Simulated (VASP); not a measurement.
# MnRu (P-6m2) in VASP: single point with PBEsol

Aim: the single point of MnRu with PBEsol.

All numbers are computed with VASP 6.6.1; they aren't measurements. Logs are shortened: lines on timing, memory, paths and dates and some standing lists are left out, and cuts for length are marked.

### 1 The cell of the first run

The structure is hexagonal, space group P-6m2 (No. 187). Conventional cell: a = 2.331 Å, b = 2.331 Å, c = 3.610 Å, α = 90.00°, β = 90.00°, γ = 120.00°. Mn (site symmetry -6m2) has 6 Ru at 2.25 Å and 6 Mn at 2.33 Å within 3.0 Å. Ru (site symmetry -6m2) has 6 Mn at 2.25 Å and 6 Ru at 2.33 Å within 3.0 Å.

### 2 Single point, PBEsol, collinear spin, ferromagnetic start (8.49 Å³/atom)

The input, INCAR:

```
PREC = Accurate ; ENCUT = 600
EDIFF = 1E-6 ; ISMEAR = -1
SIGMA = 0.05 ; LREAL = F
LASPH = T ; NELM = 200
ALGO = Normal ; ISIF = 2
LWAVE = F ; LCHARG = T
ISPIN = 2 ; MAGMOM = 4 1.5
LORBIT = 11 ; LMAXMIX = 4
GGA = PS ; LELF = T
LVHAR = T ; NBANDS = 26
GGA_COMPAT = F
```

The input, KPOINTS:

```
regular mesh
0
Gamma
  13 13 7
```

The input, POSCAR:

```
MnRu
1.0
    2.3309425822      0.0000000000      0.0000000000
   -1.1654712911      2.0186554909      0.0000000000
    0.0000000000      0.0000000000      3.6097800676
Mn Ru
1 1
Direct
    0.6666666667      0.3333333333      0.5000000000
    0.3333333333      0.6666666667      0.0000000000
```

Potentials or basis: VASP PAW PBE potentials, release 64 (Mn_sv, Ru_sv).

Command:

```console
cat potpaw_PBE.64/Mn_sv/POTCAR potpaw_PBE.64/Ru_sv/POTCAR > POTCAR
mpirun -np 1 vasp_std > vasp.out
```

OUTCAR:

```text
PREC = Accurate
   ENCUT = 600
   EDIFF = 1E-6
   ISMEAR = -1
   LREAL = F
   LASPH = T
   NELM = 200
   ISIF = 2
   ISPIN = 2
   LORBIT = 11
   GGA = PS

 ion  position               nearest neighbor table
   1  0.667  0.333  0.500-   2 2.25   2 2.25   2 2.25   2 2.25   2 2.25   2 2.25
   2  0.333  0.667  0.000-   1 2.25   1 2.25   1 2.25   1 2.25   1 2.25   1 2.25

  LATTYP: Found a hexagonal cell.
 ALAT       =     2.3309425822
 C/A-ratio  =     1.5486353440

  Lattice vectors:

 A1 = (   2.3309425822,   0.0000000000,   0.0000000000)
 A2 = (  -1.1654712911,   2.0186554909,   0.0000000000)
 A3 = (   0.0000000000,   0.0000000000,   3.6097800676)

Analysis of symmetry for initial positions (statically):
=====================================================================
 Subroutine PRICEL returns:
 Original cell was already a primitive cell.

 Routine SETGRP: Setting up the symmetry group for a
 hexagonal supercell.

 Subroutine GETGRP returns: Found 12 space group operations
 (whereof 12 operations were pure point group operations)
 out of a pool of 24 trial point group operations.

The static configuration has the point symmetry D_3h.

Analysis of symmetry for dynamics (positions and initial velocities):
=====================================================================
 Subroutine PRICEL returns:
 Original cell was already a primitive cell.

 Routine SETGRP: Setting up the symmetry group for a
 hexagonal supercell.

 Subroutine GETGRP returns: Found 12 space group operations
 (whereof 12 operations were pure point group operations)
 out of a pool of 24 trial point group operations.

The dynamic configuration has the point symmetry D_3h.

Analysis of structural, dynamic, and magnetic symmetry:
=====================================================================
 Subroutine PRICEL returns:
 Original cell was already a primitive cell.

 Routine SETGRP: Setting up the symmetry group for a
 hexagonal supercell.

 Subroutine GETGRP returns: Found 12 space group operations
 (whereof 12 operations were pure point group operations)
 out of a pool of 24 trial point group operations.

The overall configuration has the point symmetry D_3h.

 Subroutine INISYM returns: Found 12 space group operations
 (whereof 12 operations are pure point group operations),
 and found     1 'primitive' translations

----------------------------------------------------------------------------------------

                                     Primitive cell

  volume of cell :      16.9854

  direct lattice vectors                    reciprocal lattice vectors
     2.330942582  0.000000000  0.000000000     0.429010997  0.247689614  0.000000000
    -1.165471291  2.018655491  0.000000000     0.000000000  0.495379229  0.000000000
     0.000000000  0.000000000  3.609780068     0.000000000  0.000000000  0.277025187

  length of vectors
     2.330942582  2.330942582  3.609780068     0.495379229  0.495379229  0.277025187

  position of ions in fractional coordinates (direct lattice)
     0.666666667  0.333333333  0.500000000
     0.333333333  0.666666667  0.000000000

  ion indices of the primitive-cell ions
   primitive index   ion index
                 1           1
                 2           2

----------------------------------------------------------------------------------------

 KPOINTS: regular mesh

Automatic generation of k-mesh.
 Grid dimensions read from file:
 generate k-points for:   13   13    7

 Generating k-lattice:

  Cartesian coordinates                     Fractional coordinates (reciprocal lattice)
     0.033000846  0.019053047  0.000000000     0.076923077  0.000000000  0.000000000
     0.000000000  0.038106095  0.000000000     0.000000000  0.076923077  0.000000000
     0.000000000  0.000000000  0.039575027     0.000000000  0.000000000  0.142857143

  Length of vectors
     0.038106095  0.038106095  0.039575027

  Shift w.r.t. Gamma in fractional coordinates (k-lattice)
     0.000000000  0.000000000  0.000000000

 Subroutine IBZKPT returns following result:
 ===========================================

 Found     84 irreducible k-points:

 Following reciprocal coordinates:
            Coordinates               Weight
  0.000000  0.000000  0.000000      1.000000
  0.076923 -0.000000  0.000000      6.000000
  0.153846  0.000000  0.000000      6.000000
  0.230769  0.000000  0.000000      6.000000
  0.307692  0.000000  0.000000      6.000000
  0.384615  0.000000  0.000000      6.000000
[... 16 lines left out ...]
  0.076923 -0.000000  0.142857     12.000000
  0.153846  0.000000  0.142857     12.000000
 [... further k-points ...]
   k-points           NKPTS =     84   k-points in BZ     NKDIM =     84   number of bands    NBANDS=     26
   number of dos      NEDOS =    301   number of ions     NIONS =      2
   total plane-waves  NPLWV =  12000
   dimension x,y,z NGX =    20 NGY =   20 NGZ =   30
   dimension x,y,z NGXF=    40 NGYF=   40 NGZF=   60
   ions per type =               1   1
   NGX,Y,Z   is equivalent  to a cutoff of  14.26, 14.26, 13.82 a.u.
   NGXF,Y,Z  is equivalent  to a cutoff of  28.53, 28.53, 27.63 a.u.
 SYSTEM =  unknown system
   PREC   = accura    normal or accurate (medium, high low for compatibility)
   ISTART =      0    job   : 0-new  1-cont  2-samecut
   ICHARG =      2    charge: 1-file 2-atom 10-const
   ISPIN  =      2    spin polarized calculation?
   LNONCOLLINEAR =      F non collinear calculations
   LSORBIT =      F    spin-orbit coupling
   LASPH  =      T    aspherical Exc in radial PAW
   ENCUT  =  600.0 eV  44.10 Ry    6.64 a.u.   4.66  4.66  7.21*2*pi/ulx,y,z
   NELM   =    200;   NELMIN=  2; NELMDL= -5     # of ELM steps
   EDIFF  = 0.1E-05   stopping-criterion for ELM
   LREAL  =      F    real-space projection
   EDIFFG = 0.1E-04   stopping-criterion for IOM
   NSW    =      0    number of steps for IOM
   IBRION =     -1    ionic relax: 0-MD 1-quasi-New 2-CG
   NFREE  =      0    steps in history (QN), initial steepest desc. (CG)
   ISIF   =      2    stress and relaxation
   ISYM   =      2    0-nonsym 1-usesym 2-fastsym
   POTIM  = 0.5000    time-step for ionic-motion
   TEBEG  =    0.0;   TEEND  =   0.0 temperature during run
   PSTRESS=    0.0 pullay stress
   NELECT =      31.0000    total number of electrons
   NUPDOWN=      -1.0000    fix difference up-down
   EMIN   =  10.00;   EMAX   =-10.00  energy-range for DOS
   EFERMI =   0.00;   METHOD = LEGACY
   ISMEAR =    -1;   SIGMA  =   0.05  broadening in eV -4-tet -1-fermi 0-gaus
   EFERMI_NEDOS =   21; number of points for ismear=-14 and -15
   IALGO  =     38    algorithm
   IMIX   =      4    mixing-type and parameters
     AMIX     =   0.40;   BMIX     =  1.00
     AMIX_MAG =   1.60;   BMIX_MAG =  1.00
  volume/ion in A,a.u.               =       8.49        57.31
  Fermi-wavevector in a.u.,A,eV,Ry     =   2.000647  3.780675 54.458543  4.002590
  Thomas-Fermi vector in A             =   3.016054
   LORBIT       =     11    0 simple, 1 ext, 2 COOP (PROOUT), +10 PAW based schemes
   GGA     = PS    functional components
   LHFCALC =     F    Hartree Fock is set to
   AEXX    =    0.0000 exact exchange contribution
   IVDW    =     0    specifies the selected vdW correction
   LEPSILON=     F    determine dielectric tensor
   LRPA    =     F    only Hartree local field effects (RPA)
 spin polarized calculation
  energy-cutoff  :      600.00
  volume of cell :       16.99
 maximum number of plane-waves:       579
 NGX is ok and might be reduce to    20
   NGX =  9   NGY =  9   NGZ = 15

 number of electron      31.0000008 magnetization       0.0006290

 number of electron      31.0000008 magnetization      -0.0000590

 Free energy of the ion-electron system (eV)
  ---------------------------------------------------
  ext. energy  EPLUGINS =         0.00000000
  ---------------------------------------------------
  free energy    TOTEN  =       -16.23099210 eV

  energy without entropy =      -16.22116122  energy(sigma->0) =      -16.22607666

 E-fermi :  22.5197     XC(G=0): -16.7349

 val. band max:       22.4888011914   @ k =   0.1538   0.0000   0.2857
 cond. band min:      22.5220546481   @ k =   0.1538   0.0769   0.0000
 fundamental gap:      0.0332534567
 Fermi energy:        22.5196514610

 spin component 1

 k-point     1 :       0.0000    0.0000    0.0000
  band No.  band energies     occupation
      1     -56.6267      1.00000
      2     -51.3465      1.00000
      3     -26.1325      1.00000
      4     -24.8820      1.00000
      5     -24.8820      1.00000
      6     -20.9727      1.00000
[... 18 lines left out ...]
     25      50.0641      0.00000
     26      50.0641      0.00000

 k-point     2 :       0.0769   -0.0000    0.0000
  band No.  band energies     occupation
      1     -56.6126      1.00000
      2     -51.3143      1.00000
      3     -26.1033      1.00000
      4     -24.9475      1.00000
      5     -24.8979      1.00000
      6     -20.9719      1.00000
[... 18 lines left out ...]
     25      48.2190      0.00000
     26      50.2781      0.00000

 k-point     3 :       0.1538    0.0000    0.0000
  band No.  band energies     occupation
      1     -56.5733      1.00000
      2     -51.2242      1.00000
      3     -26.0207      1.00000
      4     -25.1283      1.00000
      5     -24.9413      1.00000
      6     -20.9697      1.00000
[... 572 lines left out ...]
 k-point    23 :       0.0769   -0.0000    0.1429
  band No.  band energies     occupation
      1     -56.6086      1.00000
      2     -51.3224      1.00000
      3     -26.0328      1.00000
      4     -24.9475      1.00000
      5     -24.8963      1.00000
      6     -21.0635      1.00000
[... 18 lines left out ...]
     25      48.3846      0.00000
     26      49.0033      0.00000

 k-point    24 :       0.1538    0.0000    0.1429
  band No.  band energies     occupation
      1     -56.5698      1.00000
      2     -51.2310      1.00000
      3     -25.9651      1.00000
      4     -25.1306      1.00000
      5     -24.9391      1.00000
      6     -21.0486      1.00000
[... 18 lines left out ...]
     25      47.5507      0.00000
     26      47.8750      0.00000

 [... further k-points ...]

 spin component 2

 k-point     1 :       0.0000    0.0000    0.0000
  band No.  band energies     occupation
      1     -56.6268      1.00000
      2     -51.3465      1.00000
      3     -26.1326      1.00000
      4     -24.8821      1.00000
      5     -24.8821      1.00000
      6     -20.9727      1.00000
[... 18 lines left out ...]
     25      50.0641      0.00000
     26      50.0641      0.00000

 k-point     2 :       0.0769   -0.0000    0.0000
  band No.  band energies     occupation
      1     -56.6127      1.00000
      2     -51.3143      1.00000
      3     -26.1033      1.00000
      4     -24.9476      1.00000
      5     -24.8980      1.00000
      6     -20.9719      1.00000
[... 18 lines left out ...]
     25      48.2190      0.00000
     26      50.2502      0.00000

 k-point     3 :       0.1538    0.0000    0.0000
  band No.  band energies     occupation
      1     -56.5734      1.00000
      2     -51.2242      1.00000
      3     -26.0208      1.00000
      4     -25.1284      1.00000
      5     -24.9414      1.00000
      6     -20.9697      1.00000
[... 572 lines left out ...]
 k-point    23 :       0.0769   -0.0000    0.1429
  band No.  band energies     occupation
      1     -56.6087      1.00000
      2     -51.3224      1.00000
      3     -26.0329      1.00000
      4     -24.9476      1.00000
      5     -24.8963      1.00000
      6     -21.0635      1.00000
[... 18 lines left out ...]
     25      48.3846      0.00000
     26      49.0033      0.00000

 k-point    24 :       0.1538    0.0000    0.1429
  band No.  band energies     occupation
      1     -56.5699      1.00000
      2     -51.2310      1.00000
      3     -25.9652      1.00000
      4     -25.1307      1.00000
      5     -24.9392      1.00000
      6     -21.0486      1.00000
[... 18 lines left out ...]
     25      47.5507      0.00000
     26      47.8750      0.00000

 [... further k-points ...]

------------------------ aborting loop because EDIFF is reached ----------------------------------------

  FORCE on cell =-STRESS in cart. coord.  units (eV):
  Direction    XX          YY          ZZ          XY          YZ          ZX
  --------------------------------------------------------------------------------------
  -------------------------------------------------------------------------------------
  Total       24.8101587     24.8101587     25.3575542     -0.0000000      0.0000000      0.0000000
  in kB     2340.2680264   2340.2680263   2391.9022034     -0.0000000      0.0000000      0.0000000
  external PRESSURE =    2357.4794187 kB  Pullay stress =       0.0000000 kB

 VOLUME and BASIS-vectors are now :
 -----------------------------------------------------------------------------
  energy-cutoff  :      600.00
  volume of cell :       16.99
      direct lattice vectors                 reciprocal lattice vectors
     2.330942582  0.000000000  0.000000000     0.429010997  0.247689614  0.000000000
    -1.165471291  2.018655491  0.000000000     0.000000000  0.495379229  0.000000000
     0.000000000  0.000000000  3.609780068     0.000000000  0.000000000  0.277025187

 POSITION                                       TOTAL-FORCE (eV/Angst)
 -----------------------------------------------------------------------------------
      1.16547      0.67289      1.80489        -0.000000      0.000000      0.000000
     -0.00000      1.34577      0.00000         0.000000     -0.000000      0.000000
 -----------------------------------------------------------------------------------
    total drift:                                0.000001     -0.000000      0.000000

  FREE ENERGIE OF THE ION-ELECTRON SYSTEM (eV)
  ---------------------------------------------------
  free  energy   TOTEN  =       -16.2309920983 eV

  energy  without entropy=      -16.2211612231  energy(sigma->0) =      -16.22607666

 total charge

# of ion       s       p       d       tot
------------------------------------------
    1        2.334   6.164   5.050  13.547
    2        2.356   6.286   5.779  14.421
--------------------------------------------------
tot          4.690  12.450  10.829  27.968

 magnetization (x)

# of ion       s       p       d       tot
------------------------------------------
    1        0.000   0.000  -0.000  -0.000
    2        0.000   0.000   0.000   0.000
--------------------------------------------------
tot          0.000   0.000  -0.000  -0.000
```

Run time: 82 s. Hardware: 1 thread of Intel Xeon Platinum 8488C (Sapphire Rapids), shared host; peak memory 0.19 GiB.

Results:

```yaml
Free_energy: -16.2310 eV
Pressure: 235.7 GPa
Net_moment: 0.00 μB per cell
Valence_electrons_inside_the_program's_atomic_spheres: Mn 13.55; Ru 14.42
```

Caveat: the cell stands under pressure; the PAW data sets were made with another functional, which shifts forces and pressure a little.
